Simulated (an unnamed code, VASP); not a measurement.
**Sc: VASP beside the unnamed code**

Wanted: the spread between two codes on one cell, functional and k mesh. The cell is taken from a series of runs on this material, whose earlier steps may have relaxed, scaled, displaced or heated it; both programs get it as it stands.

Main program and level: unnamed code; plane waves, with VASP 6.6.1 beside it; PBE.

## 1. The starting structure

It takes space group P6_3/mmc (No. 194, hexagonal). The conventional cell has a = 3.319 Å, b = 3.319 Å, c = 5.161 Å, α = 90.00°, β = 90.00°, γ = 120.00°. Sc has 12 Sc at 3.21 to 3.32 Å nearest.

## 2. VASP: zone-centre phonons, PBE

Second derivatives magnify differences that forces hide, and they need a tight electronic threshold.

Lines of VASP's logs that name or quote its potential files are left out.

File INCAR:

```
SYSTEM = Sc
PREC = Accurate
ENCUT = 500
EDIFF = 1E-08
NELM = 120
ISMEAR = 1
SIGMA = 0.2
LREAL = .FALSE.
ALGO = Normal
GGA = PE
NBANDS = 17
LASPH = .TRUE.
LORBIT = 11
LWAVE = .FALSE.
LCHARG = .FALSE.
ISIF = 2
IBRION = 8
GGA_COMPAT = .FALSE.
KPAR = 2
```

File POSCAR:

```
Sc
1.0
    3.3192864462      0.0000000000      0.0000000000
   -1.6596432231      2.8745863848      0.0000000000
    0.0000000000      0.0000000000      5.1607353771
Sc
2
Direct
    0.3333333334      0.6666666668      0.2500000000
    0.6666666668      0.3333333334      0.7500000000
```

File KPOINTS:

```
Automatic mesh
0
Gamma
6 6 4
0 0 0
```

The projector-augmented-wave data sets are Sc_sv (PBE family, release 64).

The run is started by

```bash
$ mpirun -np 2 vasp_std
```

Numbers of over 12 decimals in the logs are rounded to 6 here.

What it wrote:

```text
[banner, memory and clock lines left out]
running    2 mpi-ranks, on    1 nodes
 distrk:  each k-point on    1 cores,    2 groups
 distr:  one band on    1 cores,    1 groups

 POSCAR found type information on POSCAR Sc
 POSCAR found :  1 types and       2 ions
 LDA part: xc-table for (Slater+PW92), standard interpolation
 POSCAR, INCAR and KPOINTS ok, starting setup
 FFT: planning ... GRIDC
 FFT: planning ... GRID_SOFT
 FFT: planning ... GRID
 WAVECAR not read
 entering main loop
       N       E                     dE             d eps       ncg     rms          rms(c)
DAV:   1     0.358365656010E+03    0.35837E+03   -0.10939E+04   714   0.133E+03
DAV:   2     0.653010835524E+01   -0.35184E+03   -0.34564E+03   906   0.569E+02
DAV:   3    -0.135396090812E+02   -0.20070E+02   -0.19256E+02  1165   0.161E+02
DAV:   4    -0.138847814721E+02   -0.34517E+00   -0.34258E+00  1027   0.196E+01
DAV:   5    -0.138882398615E+02   -0.34584E-02   -0.34572E-02  1199   0.215E+00    0.761E+00
DAV:   6    -0.126770419854E+02    0.12112E+01   -0.28134E+00   919   0.195E+01    0.228E+00
DAV:   7    -0.125234301128E+02    0.15361E+00   -0.68483E-01   960   0.878E+00    0.863E-01
DAV:   8    -0.125132386244E+02    0.10191E-01   -0.26645E-02   995   0.218E+00    0.231E-01
DAV:   9    -0.125119705977E+02    0.12680E-02   -0.69850E-03  1001   0.933E-01    0.214E-02
DAV:  10    -0.125119832710E+02   -0.12673E-04   -0.99899E-05  1181   0.139E-01    0.863E-03
DAV:  11    -0.125119782693E+02    0.50017E-05   -0.45933E-06  1105   0.272E-02    0.167E-03
DAV:  12    -0.125119800613E+02   -0.17919E-05   -0.26041E-07  1207   0.644E-03    0.101E-03
DAV:  13    -0.125119794177E+02    0.64361E-06   -0.36318E-08   878   0.211E-03    0.800E-05
DAV:  14    -0.125119794556E+02   -0.37925E-07   -0.93917E-10   609   0.579E-04    0.389E-05
DAV:  15    -0.125119794844E+02   -0.28851E-07   -0.30868E-10   532   0.402E-04    0.118E-05
DAV:  16    -0.125119794802E+02    0.42155E-08   -0.16090E-10   499   0.295E-04
   1 F= -.12511979E+02 E0= -.12515397E+02  d E =0.102515E-01
 Linear response reoptimize wavefunctions to high precision
DAV:   1    -0.125119794800E+02    0.17735E-09   -0.89735E-11   567   0.222E-04
DAV:   2    -0.125119794800E+02    0.60936E-10   -0.50750E-11   507   0.163E-04
 Linear response DOF=           2
 Linear response progress:
  Degree of freedom:   1/  2
       N       E                     dE             d eps       ncg     rms          rms(c)
RMM:   1    -0.748992720938E+00   -0.74899E+00   -0.66951E+01  2064   0.214E+02
RMM:   2    -0.744557051872E+00    0.44357E-02   -0.13742E-01  2991   0.433E+00    0.115E-01
RMM:   3    -0.744200971318E+00    0.35608E-03   -0.15210E-02  3527   0.107E+00    0.395E-02
RMM:   4    -0.743434168750E+00    0.76680E-03   -0.15068E-03  3991   0.278E-01    0.207E-02
RMM:   5    -0.743243815170E+00    0.19035E-03   -0.17256E-04  4254   0.986E-02    0.803E-03
RMM:   6    -0.743319150858E+00   -0.75336E-04   -0.14356E-05  3797   0.360E-02    0.467E-03
RMM:   7    -0.743402852351E+00   -0.83701E-04   -0.54706E-06  3853   0.221E-02    0.221E-03
RMM:   8    -0.743505672617E+00   -0.10282E-03   -0.20226E-06  4496   0.105E-02    0.770E-04
RMM:   9    -0.743476212949E+00    0.29460E-04   -0.91424E-07  4096   0.662E-03    0.221E-04
RMM:  10    -0.743481778698E+00   -0.55657E-05   -0.45962E-07  4236   0.476E-03    0.648E-05
RMM:  11    -0.743483987071E+00   -0.22084E-05   -0.50228E-07  4102   0.457E-03    0.174E-05
RMM:  12    -0.743483855379E+00    0.13169E-06   -0.42842E-07  4217   0.441E-03    0.122E-05
RMM:  13    -0.743484064487E+00   -0.20911E-06   -0.42710E-07  4316   0.434E-03    0.637E-06
RMM:  14    -0.743484087498E+00   -0.23011E-07   -0.39563E-07  4374   0.430E-03    0.281E-06
[...]
RMM:  22    -0.743484120102E+00    0.27573E-09   -0.30935E-07  4799   0.427E-03    0.837E-07
RMM:  23    -0.743484122355E+00   -0.22531E-08   -0.29174E-07  4856   0.427E-03    0.179E-06
RMM:  24    -0.743484118046E+00    0.43098E-08   -0.30976E-07  4918   0.427E-03    0.137E-06
RMM:  25    -0.743484115785E+00    0.22602E-08   -0.26560E-07  4927   0.427E-03    0.112E-06
RMM:  26    -0.743484115596E+00    0.18909E-09   -0.29318E-07  5019   0.427E-03    0.982E-07
RMM:  27    -0.743484115468E+00    0.12808E-09   -0.28963E-07  4946   0.427E-03    0.984E-07
RMM:  28    -0.743484115741E+00   -0.27307E-09   -0.28766E-07  5011   0.427E-03    0.928E-07
RMM:  29    -0.743484115742E+00   -0.85201E-12   -0.28239E-07  4988   0.427E-03    0.945E-07
 first order change of Fermi-energy   0.35415E-04
 force on displaced ion       1 direction 1 :  -1.573   0.002   0.000
 Linear response progress:
  Degree of freedom:   2/  2
       N       E                     dE             d eps       ncg     rms          rms(c)
RMM:   1    -0.811023340346E+00   -0.81102E+00   -0.67387E+01   848   0.216E+02
RMM:   2    -0.807910243299E+00    0.31131E-02   -0.14626E-01  1210   0.440E+00    0.131E-01
RMM:   3    -0.808255469922E+00   -0.34523E-03   -0.14099E-02  1384   0.103E+00    0.470E-02
RMM:   4    -0.807329203629E+00    0.92627E-03   -0.15831E-03  1478   0.296E-01    0.170E-02
RMM:   5    -0.807142411092E+00    0.18679E-03   -0.20286E-04  1753   0.947E-02    0.110E-02
RMM:   6    -0.807156588979E+00   -0.14178E-04   -0.60824E-05  1524   0.490E-02    0.339E-03
RMM:   7    -0.807150368600E+00    0.62204E-05   -0.16053E-05  1561   0.157E-02    0.190E-03
RMM:   8    -0.807160620664E+00   -0.10252E-04   -0.50739E-06  1606   0.932E-03    0.112E-03
RMM:   9    -0.807187468455E+00   -0.26848E-04   -0.40643E-06  1649   0.627E-03    0.221E-04
RMM:  10    -0.807190686736E+00   -0.32183E-05   -0.21009E-06  1680   0.456E-03    0.132E-04
RMM:  11    -0.807196851612E+00   -0.61649E-05   -0.13542E-06  1696   0.399E-03    0.394E-05
RMM:  12    -0.807195923711E+00    0.92790E-06    0.10597E-06  1690   0.396E-03    0.120E-05
RMM:  13    -0.807195613594E+00    0.31012E-06   -0.11135E-06  1740   0.387E-03    0.503E-06
RMM:  14    -0.807195630946E+00   -0.17352E-07    0.25074E-07  1814   0.392E-03    0.277E-06
[...]
RMM:  23    -0.807195741485E+00    0.59926E-08   -0.13617E-06  1806   0.393E-03    0.588E-07
RMM:  24    -0.807195734106E+00    0.73788E-08   -0.12579E-06  1853   0.393E-03    0.584E-07
RMM:  25    -0.807195724073E+00    0.10034E-07   -0.11399E-06  1825   0.393E-03    0.787E-07
RMM:  26    -0.807195713144E+00    0.10928E-07   -0.10129E-06  1862   0.393E-03    0.810E-07
RMM:  27    -0.807195701349E+00    0.11795E-07   -0.88343E-07  1838   0.393E-03    0.934E-07
RMM:  28    -0.807195689979E+00    0.11370E-07   -0.74628E-07  1867   0.393E-03    0.966E-07
RMM:  29    -0.807195677339E+00    0.12640E-07   -0.60443E-07  1842   0.393E-03    0.105E-06
RMM:  30    -0.807195666096E+00    0.11243E-07   -0.47393E-07  1876   0.393E-03    0.105E-06
 first order change of Fermi-energy   0.97832E-04
 force on displaced ion       1 direction 3 :   0.000   0.000  -4.465
 Linear response finished
```

OUTCAR, selected parts (step 2):

```text
ion  position               nearest neighbor table
   1  0.333  0.667  0.250-   2 3.21   2 3.21   2 3.21   2 3.21   2 3.21   2 3.21
   2  0.667  0.333  0.750-   1 3.21   1 3.21   1 3.21   1 3.21   1 3.21   1 3.21

  LATTYP: Found a hexagonal cell.
 ALAT       =     3.3192864462
 C/A-ratio  =     1.5547725274

 Subroutine GETGRP returns: Found 24 space group operations
 (whereof 12 operations were pure point group operations)

The static configuration has the point symmetry D_3d.
 The point group associated with its full space group is D_6h.

 Found     21 irreducible k-points:

   k-points           NKPTS =     21   k-points in BZ     NKDIM =     21   number of bands    NBANDS=     17

   dimension x,y,z NGX =    24 NGY =   24 NGZ =   40
   dimension x,y,z NGXF=    48 NGYF=   48 NGZF=   80

   ENCUT  =  500.0 eV  36.75 Ry    6.06 a.u.   6.05  6.05  9.41*2*pi/ulx,y,z

   NELECT =      22.0000    total number of electrons

 k-points in reciprocal lattice and weights: Automatic mesh
   0.00000000  0.00000000  0.00000000       0.007
   0.16666667  0.00000000  0.00000000       0.042
   0.33333333  0.00000000  0.00000000       0.042
   0.50000000  0.00000000  0.00000000       0.021
   0.16666667  0.16666667  0.00000000       0.042
   0.33333333  0.16666667  0.00000000       0.083
   0.33333333  0.33333333  0.00000000       0.014
   0.00000000  0.00000000  0.25000000       0.014
   0.16666667  0.00000000  0.25000000       0.083
[...]
0.33333333  0.16666667  0.50000000       0.083
   0.33333333  0.33333333  0.50000000       0.014

 average (electrostatic) potential at core
       1 -47.2420       2 -47.2420

  Total        0.0313770      0.0313770     -0.1832509      0.0000000      0.0000000      0.0000000
  in kB        1.0209171      1.0209171     -5.9624528      0.0000000      0.0000000      0.0000000
  external PRESSURE =      -1.3068728 kB  Pullay stress =       0.0000000 kB

  energy-cutoff  :      500.00
  volume of cell :       49.24
      direct lattice vectors                 reciprocal lattice vectors
     3.319286446  0.000000000  0.000000000     0.301269570  0.173938067  0.000000000
    -1.659643223  2.874586385  0.000000000     0.000000000  0.347876135  0.000000000
     0.000000000  0.000000000  5.160735377     0.000000000  0.000000000  0.193770834

 POSITION                                       TOTAL-FORCE (eV/Angst)
 -----------------------------------------------------------------------------------
      0.00000      1.91639      1.29018        -0.000000      0.000000      0.000000
      1.65964      0.95820      3.87055         0.000000     -0.000000     -0.000000
 -----------------------------------------------------------------------------------
    total drift:                               -0.000000     -0.000000      0.000000

 Eigenvectors and eigenvalues of the dynamical matrix
 ----------------------------------------------------

   1 f  =    6.967616 THz    43.778823 2PiTHz  232.414656 cm-1    28.815732 meV
             X         Y         Z           dx          dy          dz
      0.000000  1.916391  1.290184     0.000000   -0.000000   -0.707107
      1.659643  0.958195  3.870552    -0.000000    0.000000    0.707107

   2 f  =    4.135672 THz    25.985193 2PiTHz  137.951164 cm-1    17.103757 meV
             X         Y         Z           dx          dy          dz
      0.000000  1.916391  1.290184     0.707107    0.000000    0.000000
      1.659643  0.958195  3.870552    -0.707107   -0.000000    0.000000

   3 f  =    4.135672 THz    25.985193 2PiTHz  137.951164 cm-1    17.103757 meV
             X         Y         Z           dx          dy          dz
      0.000000  1.916391  1.290184     0.000000   -0.707107   -0.000000
      1.659643  0.958195  3.870552     0.000000    0.707107   -0.000000

   4 f  =    0.000000 THz     0.000000 2PiTHz    0.000000 cm-1     0.000000 meV
             X         Y         Z           dx          dy          dz
      0.000000  1.916391  1.290184    -0.000000   -0.500000    0.500000
      1.659643  0.958195  3.870552     0.000000   -0.500000    0.500000

   5 f  =    0.000000 THz     0.000000 2PiTHz    0.000000 cm-1     0.000000 meV
             X         Y         Z           dx          dy          dz
      0.000000  1.916391  1.290184     0.707107    0.000000    0.000000
      1.659643  0.958195  3.870552     0.707107   -0.000000    0.000000

   6 f/i=    0.000000 THz     0.000000 2PiTHz    0.000002 cm-1     0.000000 meV
             X         Y         Z           dx          dy          dz
      0.000000  1.916391  1.290184    -0.000000   -0.500000   -0.500000
      1.659643  0.958195  3.870552    -0.000000   -0.500000   -0.500000

 ELASTIC MODULI CONTR FROM IONIC RELAXATION (kBar)
 Direction    XX          YY          ZZ          XY          YZ          ZX
 --------------------------------------------------------------------------------
 XX         -76.9164     76.9164      0.0000     -0.0000      0.0000      0.0000
 YY          76.9164    -76.9164     -0.0000      0.0000     -0.0000      0.0000
 ZZ           0.0000     -0.0000     -0.0000      0.0000      0.0000      0.0000
 XY          -0.0000      0.0000      0.0000    -76.9164     -0.0000      0.0000
 YZ           0.0000     -0.0000      0.0000     -0.0000     -0.0000      0.0000
 ZX           0.0000      0.0000      0.0000      0.0000      0.0000      0.0000
 --------------------------------------------------------------------------------
```

(Part 1 of 2 ends here.)

[Lines on the potential files, build, host, timing and source positions are cut from VASP's logs without a mark.]

[Logs are printed without paths, hosts, clocks, repeated set-up lines and the standing remarks that a program may print on its own settings, such as how far it seeks lower states.]

[Hosts, paths, dates, database ids (printed as entryN), source tags and the programs' standing remarks are cut or masked in the printed files.]

[VASP runs that did not converge can be left out without a line of their own.]
